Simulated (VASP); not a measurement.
# LaI in VASP: single point with r2SCAN

Aim: the single point of LaI with r2SCAN.

Program: VASP 6.6.1. These are calculated values, not measurements. Logs are shortened: lines on timing, memory, paths and dates and some standing lists are left out, and cuts for length are marked.

### Step 1. The cell of the first run

The typed cell holds 4 atoms: a = 3.944 Å, b = 3.944 Å, c = 9.748 Å, α = 90.00°, β = 90.00°, γ = 120.00°.

### Step 2. Single point, r2SCAN

File POSCAR:

```
LaI
1.0
    3.9436453100      0.0000000000      0.0000000000
   -1.9718226600      3.4153000200      0.0000000000
    0.0000000000      0.0000000000      9.7477052000
I La
2 2
Direct
    0.3333000000      0.6667000000      0.2500000000
    0.6666000000      0.3333000000      0.7500000000
    0.0000000000      0.0000000000      0.0000000000
    0.0000000000      0.0000000000      0.5000000000
```

File INCAR.step1:

```
ALGO     = Normal         # electronic algorithm
EDIFF    = 1E-4           # SCF threshold, eV
ENCUT    = 520            # plane-wave cutoff, eV
GGA      = PE             # functional
ISMEAR   = -1             # smearing method
LASPH    = T              # aspherical terms in the spheres
LCHARG   = F              # write CHGCAR
LREAL    = F              # projectors in reciprocal space
LWAVE    = T              # write WAVECAR
NBANDS   = 26             # bands
NELM     = 100            # most SCF steps
PREC     = Accurate       # precision mode
SIGMA    = 0.1            # smearing width, eV
```

File INCAR.step2:

```
ALGO     = Normal         # electronic algorithm
EDIFF    = 1E-6           # SCF threshold, eV
ENCUT    = 520            # plane-wave cutoff, eV
ISIF     = 2              # what is computed and relaxed
ISMEAR   = -1             # smearing method
ISTART   = 1            
LASPH    = T              # aspherical terms in the spheres
LCHARG   = F              # write CHGCAR
LMIXTAU  = T            
LREAL    = F              # projectors in reciprocal space
LWAVE    = F              # write WAVECAR
METAGGA  = R2SCAN         # meta-GGA
NBANDS   = 26             # bands
NELM     = 100            # most SCF steps
PREC     = Accurate       # precision mode
SIGMA    = 0.1            # smearing width, eV
```

File KPOINTS:

```
k-points
0
Gamma
  5 5 2
```

Potentials or basis: VASP PAW PBE potentials, release 64 (I, La).

On the command line:

```
$ cat potpaw_PBE.64/I/POTCAR potpaw_PBE.64/La/POTCAR > POTCAR
$ cp INCAR.step1 INCAR
$ mpirun -np 1 vasp_std > vasp.out
$ cp INCAR.step2 INCAR
$ mpirun -np 1 vasp_std > vasp.out
```

OUTCAR:

```text
EDIFF = 1E-6
   ENCUT = 520
   ISIF = 2
   ISMEAR = -1
   ISTART = 1
   LASPH = T
   LREAL = F
   METAGGA = R2SCAN
   NELM = 100
   PREC = Accurate

 ion  position               nearest neighbor table
   1  0.333  0.667  0.250-   3 3.33   4 3.33   3 3.34   4 3.34   3 3.34   4 3.34
   2  0.667  0.333  0.750-   3 3.33   4 3.33   3 3.34   4 3.34   3 3.34   4 3.34
   3  0.000  0.000  0.000-   2 3.33   1 3.33   1 3.34   2 3.34   2 3.34   1 3.34
   4  0.000  0.000  0.500-   2 3.33   1 3.33   1 3.34   2 3.34   2 3.34   1 3.34

  LATTYP: Found a hexagonal cell.
 ALAT       =     3.9436453100
 C/A-ratio  =     2.4717499759

  Lattice vectors:

 A1 = (   3.9436453100,   0.0000000000,   0.0000000000)
 A2 = (  -1.9718226600,   3.4153000200,   0.0000000000)
 A3 = (   0.0000000000,   0.0000000000,   9.7477052000)

Analysis of symmetry for initial positions (statically):
=====================================================================
 Subroutine PRICEL returns:
 Original cell was already a primitive cell.

 Routine SETGRP: Setting up the symmetry group for a
 hexagonal supercell.

 Subroutine GETGRP returns: Found  4 space group operations
 (whereof  2 operations were pure point group operations)
 out of a pool of 24 trial point group operations.

The static configuration has the point symmetry C_2 .
 The point group associated with its full space group is C_2v.

Analysis of symmetry for dynamics (positions and initial velocities):
=====================================================================
 Subroutine PRICEL returns:
 Original cell was already a primitive cell.

 Routine SETGRP: Setting up the symmetry group for a
 hexagonal supercell.

 Subroutine GETGRP returns: Found  4 space group operations
 (whereof  2 operations were pure point group operations)
 out of a pool of 24 trial point group operations.

The dynamic configuration has the point symmetry C_2 .
 The point group associated with its full space group is C_2v.

 Subroutine INISYM returns: Found  4 space group operations
 (whereof  2 operations are pure point group operations),
 and found     1 'primitive' translations

----------------------------------------------------------------------------------------

                                     Primitive cell

  volume of cell :     131.2892

  direct lattice vectors                    reciprocal lattice vectors
     3.943645310  0.000000000  0.000000000     0.253572500  0.146400023  0.000000000
    -1.971822660  3.415300020  0.000000000     0.000000000  0.292800045  0.000000000
     0.000000000  0.000000000  9.747705200     0.000000000  0.000000000  0.102588248

  length of vectors
     3.943645310  3.943647909  9.747705200     0.292800238  0.292800045  0.102588248

  position of ions in fractional coordinates (direct lattice)
     0.333300000  0.666700000  0.250000000
     0.666600000  0.333300000  0.750000000
     0.000000000  0.000000000  0.000000000
     0.000000000  0.000000000  0.500000000

  ion indices of the primitive-cell ions
   primitive index   ion index
                 1           1
                 2           2
                 3           3
                 4           4

----------------------------------------------------------------------------------------

 KPOINTS: k-points

Automatic generation of k-mesh.
 Grid dimensions read from file:
 generate k-points for:    5    5    2

 Generating k-lattice:

  Cartesian coordinates                     Fractional coordinates (reciprocal lattice)
     0.050714500  0.029280005  0.000000000     0.200000000  0.000000000  0.000000000
     0.000000000  0.058560009  0.000000000     0.000000000  0.200000000  0.000000000
     0.000000000  0.000000000  0.051294124     0.000000000  0.000000000  0.500000000

  Length of vectors
     0.058560048  0.058560009  0.051294124

  Shift w.r.t. Gamma in fractional coordinates (k-lattice)
     0.000000000  0.000000000  0.000000000

 Subroutine IBZKPT returns following result:
 ===========================================

 Found     18 irreducible k-points:

 Following reciprocal coordinates:
            Coordinates               Weight
  0.000000  0.000000  0.000000      1.000000
  0.200000  0.000000  0.000000      4.000000
  0.000000  0.200000  0.000000      2.000000
  0.400000  0.000000  0.000000      4.000000
  0.000000  0.400000  0.000000      2.000000
  0.200000  0.200000  0.000000      4.000000
[... 10 lines left out ...]
  0.400000  0.200000  0.500000      4.000000
 -0.200000 -0.400000  0.500000      2.000000
   k-points           NKPTS =     18   k-points in BZ     NKDIM =     18   number of bands    NBANDS=     26
   number of dos      NEDOS =    301   number of ions     NIONS =      4
   total plane-waves  NPLWV =  64800
   dimension x,y,z NGX =    30 NGY =   30 NGZ =   72
   dimension x,y,z NGXF=    60 NGYF=   60 NGZF=  144
   ions per type =               2   2
   NGX,Y,Z   is equivalent  to a cutoff of  12.65, 12.65, 12.28 a.u.
   NGXF,Y,Z  is equivalent  to a cutoff of  25.29, 25.29, 24.56 a.u.
 SYSTEM =  unknown system
   PREC   = accura    normal or accurate (medium, high low for compatibility)
   ISTART =      1    job   : 0-new  1-cont  2-samecut
   ICHARG =      0    charge: 1-file 2-atom 10-const
   ISPIN  =      1    spin polarized calculation?
   LNONCOLLINEAR =      F non collinear calculations
   LSORBIT =      F    spin-orbit coupling
   LASPH  =      T    aspherical Exc in radial PAW
   ENCUT  =  520.0 eV  38.22 Ry    6.18 a.u.   7.33  7.33 18.12*2*pi/ulx,y,z
   NELM   =    100;   NELMIN=  2; NELMDL=  0     # of ELM steps
   EDIFF  = 0.1E-05   stopping-criterion for ELM
   LREAL  =      F    real-space projection
   EDIFFG = 0.1E-04   stopping-criterion for IOM
   NSW    =      0    number of steps for IOM
   IBRION =     -1    ionic relax: 0-MD 1-quasi-New 2-CG
   NFREE  =      0    steps in history (QN), initial steepest desc. (CG)
   ISIF   =      2    stress and relaxation
   ISYM   =      2    0-nonsym 1-usesym 2-fastsym
   POTIM  = 0.5000    time-step for ionic-motion
   TEBEG  =    0.0;   TEEND  =   0.0 temperature during run
   PSTRESS=    0.0 pullay stress
   NELECT =      36.0000    total number of electrons
   NUPDOWN=      -1.0000    fix difference up-down
   EMIN   =  10.00;   EMAX   =-10.00  energy-range for DOS
   EFERMI =   0.00;   METHOD = LEGACY
   ISMEAR =    -1;   SIGMA  =   0.10  broadening in eV -4-tet -1-fermi 0-gaus
   EFERMI_NEDOS =   21; number of points for ismear=-14 and -15
   IALGO  =     38    algorithm
   IMIX   =      4    mixing-type and parameters
     AMIX     =   0.40;   BMIX     =  1.00
     AMIX_MAG =   1.60;   BMIX_MAG =  1.00
  volume/ion in A,a.u.               =      32.82       221.50
  Fermi-wavevector in a.u.,A,eV,Ry     =   1.063570  2.009855 15.390646  1.131181
  Thomas-Fermi vector in A             =   2.199059
   LORBIT       =      0    0 simple, 1 ext, 2 COOP (PROOUT), +10 PAW based schemes
   METAGGA = R2SCAN    functional components
   LHFCALC =     F    Hartree Fock is set to
   AEXX    =    0.0000 exact exchange contribution
   IVDW    =     0    specifies the selected vdW correction
   LEPSILON=     F    determine dielectric tensor
   LRPA    =     F    only Hartree local field effects (RPA)
 non-spin polarized calculation
  energy-cutoff  :      520.00
  volume of cell :      131.29
 maximum number of plane-waves:      3583
 NGX is ok and might be reduce to    30
   NGX = 15   NGY = 15   NGZ = 37

 number of electron      35.9999998 magnetization

 Free energy of the ion-electron system (eV)
  ---------------------------------------------------
  ext. energy  EPLUGINS =         0.00000000
  ---------------------------------------------------
  free energy    TOTEN  =      -113.58390199 eV

  energy without entropy =     -113.49251651  energy(sigma->0) =     -113.53820925

 E-fermi :   8.8852     XC(G=0): -10.1956

 val. band max:        8.8107681309   @ k =   0.0000   0.2000   0.0000
 cond. band min:       8.9619124623   @ k =  -0.4000   0.2000   0.0000
 fundamental gap:      0.1511443314
 Fermi energy:         8.8852047393

 k-point     1 :       0.0000    0.0000    0.0000
  band No.  band energies     occupation
      1     -25.6835      2.00000
      2     -25.6782      2.00000
      3      -9.7638      2.00000
      4      -9.2199      2.00000
      5      -8.5865      2.00000
      6      -8.5865      2.00000
[... 18 lines left out ...]
     25      10.3185      0.00000
     26      10.5273      0.00000

 k-point     2 :       0.2000    0.0000    0.0000
  band No.  band energies     occupation
      1     -25.6552      2.00000
      2     -25.6505      2.00000
      3      -9.5927      2.00000
      4      -9.1616      2.00000
      5      -8.9636      2.00000
      6      -8.8612      2.00000
[... 18 lines left out ...]
     25      10.5482      0.00000
     26      10.5798      0.00000

 k-point     3 :       0.0000    0.2000    0.0000
  band No.  band energies     occupation
      1     -25.6552      2.00000
      2     -25.6505      2.00000
      3      -9.5927      2.00000
      4      -9.1616      2.00000
      5      -8.9636      2.00000
      6      -8.8612      2.00000
[... 18 lines left out ...]
     25      10.5482      0.00000
     26      10.5798      0.00000

 k-point     4 :       0.4000    0.0000    0.0000
  band No.  band energies     occupation
      1     -25.6089      2.00000
      2     -25.6051      2.00000
      3      -9.4794      2.00000
      4      -9.2864      2.00000
      5      -9.2388      2.00000
      6      -9.0630      2.00000
[... 18 lines left out ...]
     25      10.5438      0.00000
     26      10.6049      0.00000

 k-point     5 :       0.0000    0.4000    0.0000
  band No.  band energies     occupation
      1     -25.6089      2.00000
      2     -25.6051      2.00000
      3      -9.4794      2.00000
      4      -9.2863      2.00000
      5      -9.2388      2.00000
      6      -9.0630      2.00000
[... 18 lines left out ...]
     25      10.5438      0.00000
     26      10.6048      0.00000

 k-point     6 :       0.2000    0.2000    0.0000
  band No.  band energies     occupation
      1     -25.6178      2.00000
      2     -25.6138      2.00000
      3      -9.3473      2.00000
      4      -9.2822      2.00000
      5      -9.1369      2.00000
      6      -9.0837      2.00000
[... 253 lines left out ...]
 k-point    15 :       0.2000    0.2000    0.5000
  band No.  band energies     occupation
      1     -25.6158      2.00000
      2     -25.6158      2.00000
      3      -9.2886      2.00000
      4      -9.2886      2.00000
      5      -9.1406      2.00000
      6      -9.1406      2.00000
[... 18 lines left out ...]
     25      10.6036      0.00000
     26      10.6036      0.00000

 k-point    16 :      -0.4000    0.2000    0.5000
  band No.  band energies     occupation
      1     -25.6158      2.00000
      2     -25.6158      2.00000
      3      -9.2886      2.00000
      4      -9.2886      2.00000
      5      -9.1406      2.00000
      6      -9.1406      2.00000
[... 18 lines left out ...]
     25      10.6036      0.00000
     26      10.6036      0.00000

 k-point    17 :       0.4000    0.2000    0.5000
  band No.  band energies     occupation
      1     -25.5928      2.00000
      2     -25.5928      2.00000
      3      -9.3475      2.00000
      4      -9.3475      2.00000
      5      -9.0989      2.00000
      6      -9.0988      2.00000
[... 18 lines left out ...]
     25      10.6587      0.00000
     26      10.6587      0.00000

 k-point    18 :      -0.2000   -0.4000    0.5000
  band No.  band energies     occupation
      1     -25.5928      2.00000
      2     -25.5928      2.00000
      3      -9.3475      2.00000
      4      -9.3475      2.00000
      5      -9.0989      2.00000
      6      -9.0989      2.00000
[... 18 lines left out ...]
     25      10.6587      0.00000
     26      10.6587      0.00000

------------------------ aborting loop because EDIFF is reached ----------------------------------------

  FORCE on cell =-STRESS in cart. coord.  units (eV):
  Direction    XX          YY          ZZ          XY          YZ          ZX
  --------------------------------------------------------------------------------------
  -------------------------------------------------------------------------------------
  Total        1.2819200      1.2800936      0.0235106     -0.0000000      0.0000000      0.0000000
  in kB       15.6438055     15.6215174      0.2869094     -0.0000000      0.0000000      0.0000000
  external PRESSURE =      10.5174108 kB  Pullay stress =       0.0000000 kB

 VOLUME and BASIS-vectors are now :
 -----------------------------------------------------------------------------
  energy-cutoff  :      520.00
  volume of cell :      131.29
      direct lattice vectors                 reciprocal lattice vectors
     3.943645310  0.000000000  0.000000000     0.253572500  0.146400023  0.000000000
    -1.971822660  3.415300020  0.000000000     0.000000000  0.292800045  0.000000000
     0.000000000  0.000000000  9.747705200     0.000000000  0.000000000  0.102588248

 POSITION                                       TOTAL-FORCE (eV/Angst)
 -----------------------------------------------------------------------------------
     -0.00020      2.27698      2.43693         0.000670     -0.000317      0.000000
      1.97163      1.13832      7.31078         0.000670      0.000317     -0.000000
      0.00000      0.00000      0.00000        -0.000670      0.000000      0.000000
      0.00000      0.00000      4.87385        -0.000670      0.000000      0.000000
 -----------------------------------------------------------------------------------
    total drift:                               -0.000437      0.000000      0.000000

  FREE ENERGIE OF THE ION-ELECTRON SYSTEM (eV)
  ---------------------------------------------------
  free  energy   TOTEN  =      -113.5839019932 eV

  energy  without entropy=     -113.4925165140  energy(sigma->0) =     -113.53820925
```

Wall time 18 min (1 thread of AMD EPYC 7R43 (Zen 3), shared host); peak memory 0.26 GiB.

Results:

| Quantity | Value |
| --- | --- |
| Free energy | -113.5839 eV |
| Pressure | 1.1 GPa |
| Band gap on the k mesh | 0.15 eV (least direct gap 0.32 eV) |

Levels at points of the mesh, in eV from the valence-band top:
```csv
k point,band 15,band 16,band 17,band 18,band 19,band 20,band 21,band 22
"(0.00, 0.00, 0.00)",-3.29,-3.29,-1.93,-0.07,0.98,0.98,1.12,1.45
"(0.00, 0.00, 0.50)",-3.50,-3.50,-1.05,-1.05,1.31,1.31,1.31,1.31
```

Caveat: semilocal functionals underestimate gaps, and a narrow one can read as zero; the PAW data sets were made with another functional, which shifts forces and pressure a little; spin-orbit coupling is left out, which moves the levels of the heavy elements. A k mesh can miss the band edges.
